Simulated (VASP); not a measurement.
# TiNF (Pmmn) in VASP: single point with PBEsol

Aim: the single point of TiNF with PBEsol.

Everything below comes from runs of VASP 6.6.1. Logs are shortened: lines on timing, memory, paths and dates and some standing lists are left out, and cuts for length are marked.

## (1) The cell of the first run

Symmetry: Pmmn, No. 59, orthorhombic system. The conventional cell has a = 3.062 Å, b = 3.964 Å, c = 7.871 Å, α = 90.00°, β = 90.00°, γ = 90.00°. Ti (site symmetry mm2) has 4 N at 2.01 Å and 2 F at 2.04 Å within 2.7 Å. N (site symmetry mm2) has 4 Ti at 2.01 Å and 1 F at 2.65 Å and 4 N at 2.68 Å within 2.7 Å. Within 2.7 Å of F (site symmetry mm2) lie 2 Ti at 2.04 Å and 1 N at 2.65 Å.

## (2) Single point, PBEsol

INCAR

```
SYSTEM = TiNF
  PREC = Accurate
  ENCUT = 520
  EDIFF = 1E-6
  ISMEAR = 0
  SIGMA = 0.01
  LREAL = .FALSE.
  LASPH = .TRUE.
  NELM = 80
  ALGO = Normal
  ISIF = 2
  LWAVE = .FALSE.
  LCHARG = .TRUE.
  GGA = PS
  LELF = .TRUE.
  LVHAR = .TRUE.
  NBANDS = 33
```

KPOINTS

```
regular mesh
0
G
  6 4 2
  0 0 0
```

POSCAR

```
TiNF
1.0
    3.0620000000      0.0000000000      0.0000000000
    0.0000000000      3.9643900000      0.0000000000
    0.0000000000      0.0000000000      7.8708300000
Ti N F
2 2 2
Direct
    0.5000000000      0.0000000000      0.8959100000
    0.0000000000      0.5000000000      0.1040900000
    0.5000000000      0.5000000000      0.9393200000
    0.0000000000      0.0000000000      0.0606800000
    0.0000000000      0.0000000000      0.7246200000
    0.5000000000      0.5000000000      0.2753800000
```

Potentials or basis: VASP PAW PBE potentials, release 64 (Ti_sv, N, F).

The run is started by

```bash
$ cat potpaw_PBE.64/Ti_sv/POTCAR potpaw_PBE.64/N/POTCAR potpaw_PBE.64/F/POTCAR > POTCAR
$ mpirun -np 1 vasp_std > vasp.out
```

OUTCAR:

```text
SYSTEM = TiNF
   PREC = Accurate
   ENCUT = 520
   EDIFF = 1E-6
   ISMEAR = 0
   LREAL = .FALSE.
   LASPH = .TRUE.
   NELM = 80
   ISIF = 2
   GGA = PS

 ion  position               nearest neighbor table
   1  0.500  0.000  0.896-   4 2.01   4 2.01   3 2.01   3 2.01   5 2.04   5 2.04
   2  0.000  0.500  0.104-   3 2.01   3 2.01   4 2.01   4 2.01   6 2.04   6 2.04
   3  0.500  0.500  0.939-   2 2.01   2 2.01   1 2.01   1 2.01
   4  0.000  0.000  0.061-   1 2.01   1 2.01   2 2.01   2 2.01
   5  0.000  0.000  0.725-   1 2.04   1 2.04
   6  0.500  0.500  0.275-   2 2.04   2 2.04

  LATTYP: Found a simple orthorhombic cell.
 ALAT       =     3.0620000000
 B/A-ratio  =     1.2947060745
 C/A-ratio  =     2.5704866101

  Lattice vectors:

 A1 = (   3.0620000000,   0.0000000000,   0.0000000000)
 A2 = (   0.0000000000,   3.9643900000,   0.0000000000)
 A3 = (   0.0000000000,   0.0000000000,   7.8708300000)

Analysis of symmetry for initial positions (statically):
=====================================================================
 Subroutine PRICEL returns:
 Original cell was already a primitive cell.

 Routine SETGRP: Setting up the symmetry group for a
 simple orthorhombic supercell.

 Subroutine GETGRP returns: Found  8 space group operations
 (whereof  4 operations were pure point group operations)
 out of a pool of  8 trial point group operations.

The static configuration has the point symmetry C_2v.
 The point group associated with its full space group is D_2h.

Analysis of symmetry for dynamics (positions and initial velocities):
=====================================================================
 Subroutine PRICEL returns:
 Original cell was already a primitive cell.

 Routine SETGRP: Setting up the symmetry group for a
 simple orthorhombic supercell.

 Subroutine GETGRP returns: Found  8 space group operations
 (whereof  4 operations were pure point group operations)
 out of a pool of  8 trial point group operations.

The dynamic configuration has the point symmetry C_2v.
 The point group associated with its full space group is D_2h.

 Subroutine INISYM returns: Found  8 space group operations
 (whereof  4 operations are pure point group operations),
 and found     1 'primitive' translations

----------------------------------------------------------------------------------------

                                     Primitive cell

  volume of cell :      95.5437

  direct lattice vectors                    reciprocal lattice vectors
     3.062000000  0.000000000  0.000000000     0.326583932  0.000000000  0.000000000
     0.000000000  3.964390000  0.000000000     0.000000000  0.252245617  0.000000000
     0.000000000  0.000000000  7.870830000     0.000000000  0.000000000  0.127051404

  length of vectors
     3.062000000  3.964390000  7.870830000     0.326583932  0.252245617  0.127051404

  position of ions in fractional coordinates (direct lattice)
     0.500000000  0.000000000  0.895910000
     0.000000000  0.500000000  0.104090000
     0.500000000  0.500000000  0.939320000
     0.000000000  0.000000000  0.060680000
     0.000000000  0.000000000  0.724620000
     0.500000000  0.500000000  0.275380000

  ion indices of the primitive-cell ions
   primitive index   ion index
                 1           1
                 2           2
                 3           3
                 4           4
                 5           5
                 6           6

----------------------------------------------------------------------------------------

 KPOINTS: regular mesh

Automatic generation of k-mesh.
 Grid dimensions read from file:
 generate k-points for:    6    4    2

 Generating k-lattice:

  Cartesian coordinates                     Fractional coordinates (reciprocal lattice)
     0.054430655  0.000000000  0.000000000     0.166666667  0.000000000  0.000000000
     0.000000000  0.063061404  0.000000000     0.000000000  0.250000000  0.000000000
     0.000000000  0.000000000  0.063525702     0.000000000  0.000000000  0.500000000

  Length of vectors
     0.054430655  0.063061404  0.063525702

  Shift w.r.t. Gamma in fractional coordinates (k-lattice)
     0.000000000  0.000000000  0.000000000

 Subroutine IBZKPT returns following result:
 ===========================================

 Found     24 irreducible k-points:

 Following reciprocal coordinates:
            Coordinates               Weight
  0.000000  0.000000  0.000000      1.000000
  0.166667  0.000000  0.000000      2.000000
  0.333333  0.000000  0.000000      2.000000
  0.500000  0.000000  0.000000      1.000000
  0.000000  0.250000  0.000000      2.000000
  0.166667  0.250000  0.000000      4.000000
[... 16 lines left out ...]
  0.333333  0.500000  0.500000      2.000000
  0.500000  0.500000  0.500000      1.000000
   k-points           NKPTS =     24   k-points in BZ     NKDIM =     24   number of bands    NBANDS=     33
   number of dos      NEDOS =    301   number of ions     NIONS =      6
   total plane-waves  NPLWV =  43200
   dimension x,y,z NGX =    24 NGY =   30 NGZ =   60
   dimension x,y,z NGXF=    48 NGYF=   60 NGZF=  120
   ions per type =               2   2   2
   NGX,Y,Z   is equivalent  to a cutoff of  13.03, 12.58, 12.67 a.u.
   NGXF,Y,Z  is equivalent  to a cutoff of  26.06, 25.16, 25.35 a.u.
 SYSTEM =  TiNF
   PREC   = accura    normal or accurate (medium, high low for compatibility)
   ISTART =      0    job   : 0-new  1-cont  2-samecut
   ICHARG =      2    charge: 1-file 2-atom 10-const
   ISPIN  =      1    spin polarized calculation?
   LNONCOLLINEAR =      F non collinear calculations
   LSORBIT =      F    spin-orbit coupling
   LASPH  =      T    aspherical Exc in radial PAW
   ENCUT  =  520.0 eV  38.22 Ry    6.18 a.u.   5.69  7.37 14.63*2*pi/ulx,y,z
   NELM   =     80;   NELMIN=  2; NELMDL= -5     # of ELM steps
   EDIFF  = 0.1E-05   stopping-criterion for ELM
   LREAL  =      F    real-space projection
   EDIFFG = 0.1E-04   stopping-criterion for IOM
   NSW    =      0    number of steps for IOM
   IBRION =     -1    ionic relax: 0-MD 1-quasi-New 2-CG
   NFREE  =      0    steps in history (QN), initial steepest desc. (CG)
   ISIF   =      2    stress and relaxation
   ISYM   =      2    0-nonsym 1-usesym 2-fastsym
   POTIM  = 0.5000    time-step for ionic-motion
   TEBEG  =    0.0;   TEEND  =   0.0 temperature during run
   PSTRESS=    0.0 pullay stress
   NELECT =      48.0000    total number of electrons
   NUPDOWN=      -1.0000    fix difference up-down
   EMIN   =  10.00;   EMAX   =-10.00  energy-range for DOS
   EFERMI =   0.00;   METHOD = LEGACY
   ISMEAR =     0;   SIGMA  =   0.01  broadening in eV -4-tet -1-fermi 0-gaus
   EFERMI_NEDOS =   21; number of points for ismear=-14 and -15
   IALGO  =     38    algorithm
   IMIX   =      4    mixing-type and parameters
     AMIX     =   0.40;   BMIX     =  1.00
     AMIX_MAG =   1.60;   BMIX_MAG =  1.00
  volume/ion in A,a.u.               =      15.92       107.46
  Fermi-wavevector in a.u.,A,eV,Ry     =   1.301431  2.459348 23.044503  1.693723
  Thomas-Fermi vector in A             =   2.432565
   LORBIT       =      0    0 simple, 1 ext, 2 COOP (PROOUT), +10 PAW based schemes
   GGA     = PS    functional components
   LHFCALC =     F    Hartree Fock is set to
   AEXX    =    0.0000 exact exchange contribution
   IVDW    =     0    specifies the selected vdW correction
   LEPSILON=     F    determine dielectric tensor
   LRPA    =     F    only Hartree local field effects (RPA)
 non-spin polarized calculation
 Gauss-broadening in eV      SIGMA  =   0.01
  energy-cutoff  :      520.00
  volume of cell :       95.54
 maximum number of plane-waves:      2594
 NGX is ok and might be reduce to    24
   NGX = 11   NGY = 15   NGZ = 29

 number of electron      47.9999993 magnetization

 Free energy of the ion-electron system (eV)
  ---------------------------------------------------
  ext. energy  EPLUGINS =         0.00000000
  ---------------------------------------------------
  free energy    TOTEN  =       -51.45232287 eV

  energy without entropy =      -51.45232287  energy(sigma->0) =      -51.45232287

 E-fermi :   1.8083     XC(G=0):  -8.5858

 val. band max:        1.6449716015   @ k =   0.0000   0.0000   0.0000
 cond. band min:       2.2997708247   @ k =   0.0000   0.0000   0.0000
 fundamental gap:      0.6547992232
 Fermi energy:         1.8083363388

 k-point     1 :       0.0000    0.0000    0.0000
  band No.  band energies     occupation
      1     -55.8238      2.00000
      2     -55.7544      2.00000
      3     -32.3282      2.00000
      4     -32.1981      2.00000
      5     -32.1656      2.00000
      6     -32.0809      2.00000
[... 25 lines left out ...]
     32       5.9332      0.00000
     33       6.5196      0.00000

 k-point     2 :       0.1667    0.0000    0.0000
  band No.  band energies     occupation
      1     -55.8124      2.00000
      2     -55.7522      2.00000
      3     -32.3041      2.00000
      4     -32.2200      2.00000
      5     -32.1757      2.00000
      6     -32.0944      2.00000
[... 25 lines left out ...]
     32       5.7188      0.00000
     33       6.0997      0.00000

 k-point     3 :       0.3333    0.0000    0.0000
  band No.  band energies     occupation
      1     -55.7861      2.00000
      2     -55.7512      2.00000
      3     -32.3543      2.00000
      4     -32.3183      2.00000
      5     -32.1575      2.00000
      6     -32.1186      2.00000
[... 25 lines left out ...]
     32       5.7021      0.00000
     33       6.0295      0.00000

 k-point     4 :       0.5000    0.0000    0.0000
  band No.  band energies     occupation
      1     -55.7618      2.00000
      2     -55.7618      2.00000
      3     -32.4057      2.00000
      4     -32.4057      2.00000
      5     -32.1190      2.00000
      6     -32.1190      2.00000
[... 673 lines left out ...]
     32       6.6363      0.00000
     33       7.6141      0.00000

 k-point    23 :       0.3333    0.5000    0.5000
  band No.  band energies     occupation
      1     -55.7677      2.00000
      2     -55.7677      2.00000
      3     -32.3482      2.00000
      4     -32.3482      2.00000
      5     -32.2064      2.00000
      6     -32.2064      2.00000
[... 25 lines left out ...]
     32       6.3084      0.00000
     33       7.8837      0.00000

 k-point    24 :       0.5000    0.5000    0.5000
  band No.  band energies     occupation
      1     -55.7608      2.00000
      2     -55.7608      2.00000
      3     -32.4250      2.00000
      4     -32.4250      2.00000
      5     -32.1615      2.00000
      6     -32.1615      2.00000
[... 25 lines left out ...]
     32       6.1911      0.00000
     33       7.9109      0.00000

------------------------ aborting loop because EDIFF is reached ----------------------------------------

  FORCE on cell =-STRESS in cart. coord.  units (eV):
  Direction    XX          YY          ZZ          XY          YZ          ZX
  --------------------------------------------------------------------------------------
  -------------------------------------------------------------------------------------
  Total       -2.8217519     -2.6881213     -2.1968754      0.0000000      0.0000000      0.0000000
  in kB      -47.3181028    -45.0772444    -36.8395169      0.0000000      0.0000000      0.0000000
  external PRESSURE =     -43.0782880 kB  Pullay stress =       0.0000000 kB

 VOLUME and BASIS-vectors are now :
 -----------------------------------------------------------------------------
  energy-cutoff  :      520.00
  volume of cell :       95.54
      direct lattice vectors                 reciprocal lattice vectors
     3.062000000  0.000000000  0.000000000     0.326583932  0.000000000  0.000000000
     0.000000000  3.964390000  0.000000000     0.000000000  0.252245617  0.000000000
     0.000000000  0.000000000  7.870830000     0.000000000  0.000000000  0.127051404

 POSITION                                       TOTAL-FORCE (eV/Angst)
 -----------------------------------------------------------------------------------
      1.53100      0.00000      7.05156         0.000000      0.000000      0.198903
      0.00000      1.98219      0.81927         0.000000      0.000000     -0.198903
      1.53100      1.98219      7.39323         0.000000      0.000000      0.108004
      0.00000      0.00000      0.47760         0.000000      0.000000     -0.108004
      0.00000      0.00000      5.70336         0.000000      0.000000      0.364785
      1.53100      1.98219      2.16747         0.000000      0.000000     -0.364785
 -----------------------------------------------------------------------------------
    total drift:                                0.000000      0.000000     -0.000000

  FREE ENERGIE OF THE ION-ELECTRON SYSTEM (eV)
  ---------------------------------------------------
  free  energy   TOTEN  =       -51.4523228673 eV

  energy  without entropy=      -51.4523228673  energy(sigma->0) =      -51.45232287
```

It took 77 s on 1 thread of Intel Xeon Platinum 8259CL at 2.50GHz (Skylake/Cascade Lake), shared host; peak memory 0.23 GiB.

What came out:

```yaml
Free_energy: -51.4523 eV
Pressure: -4.3 GPa
Largest_force: 0.365 eV/Å
Band_gap_on_the_k_mesh: 0.65 eV
```

Forces on the atoms (eV/Å):
```
Ti   0.000  0.000  0.199
Ti   0.000  0.000 -0.199
N    0.000  0.000  0.108
N    0.000  0.000 -0.108
F    0.000  0.000  0.365
F    0.000  0.000 -0.365
```

Stress tensor (GPa, compression positive):
```
-4.73  0.00  0.00
 0.00 -4.51  0.00
 0.00  0.00 -3.68
```

Levels at points of the mesh, in eV from the valence-band top:
| k point | band 22 | band 23 | band 24 | band 25 | band 26 | band 27 |
| --- | --- | --- | --- | --- | --- | --- |
| (0.00, 0.00, 0.00) | -2.61 | -1.26 | 0.00 | 0.65 | 1.41 | 1.60 |
| (0.50, 0.00, 0.00) | -2.97 | -1.58 | -1.58 | 1.85 | 1.85 | 2.03 |
| (0.00, 0.50, 0.00) | -2.74 | -2.29 | -2.29 | 1.13 | 1.13 | 2.20 |
| (0.50, 0.50, 0.00) | -2.93 | -2.70 | -2.70 | 1.90 | 1.90 | 2.05 |
| (0.00, 0.00, 0.50) | -2.64 | -1.26 | 0.00 | 0.65 | 1.41 | 1.58 |
| (0.50, 0.00, 0.50) | -2.97 | -1.58 | -1.58 | 1.85 | 1.85 | 2.03 |
| (0.00, 0.50, 0.50) | -2.74 | -2.27 | -2.27 | 1.14 | 1.14 | 2.20 |
| (0.50, 0.50, 0.50) | -2.92 | -2.70 | -2.70 | 1.90 | 1.90 | 2.06 |

Caveat: the cell stands under tension; the PAW data sets were made with another functional, which shifts forces and pressure a little. A k mesh can miss the band edges.
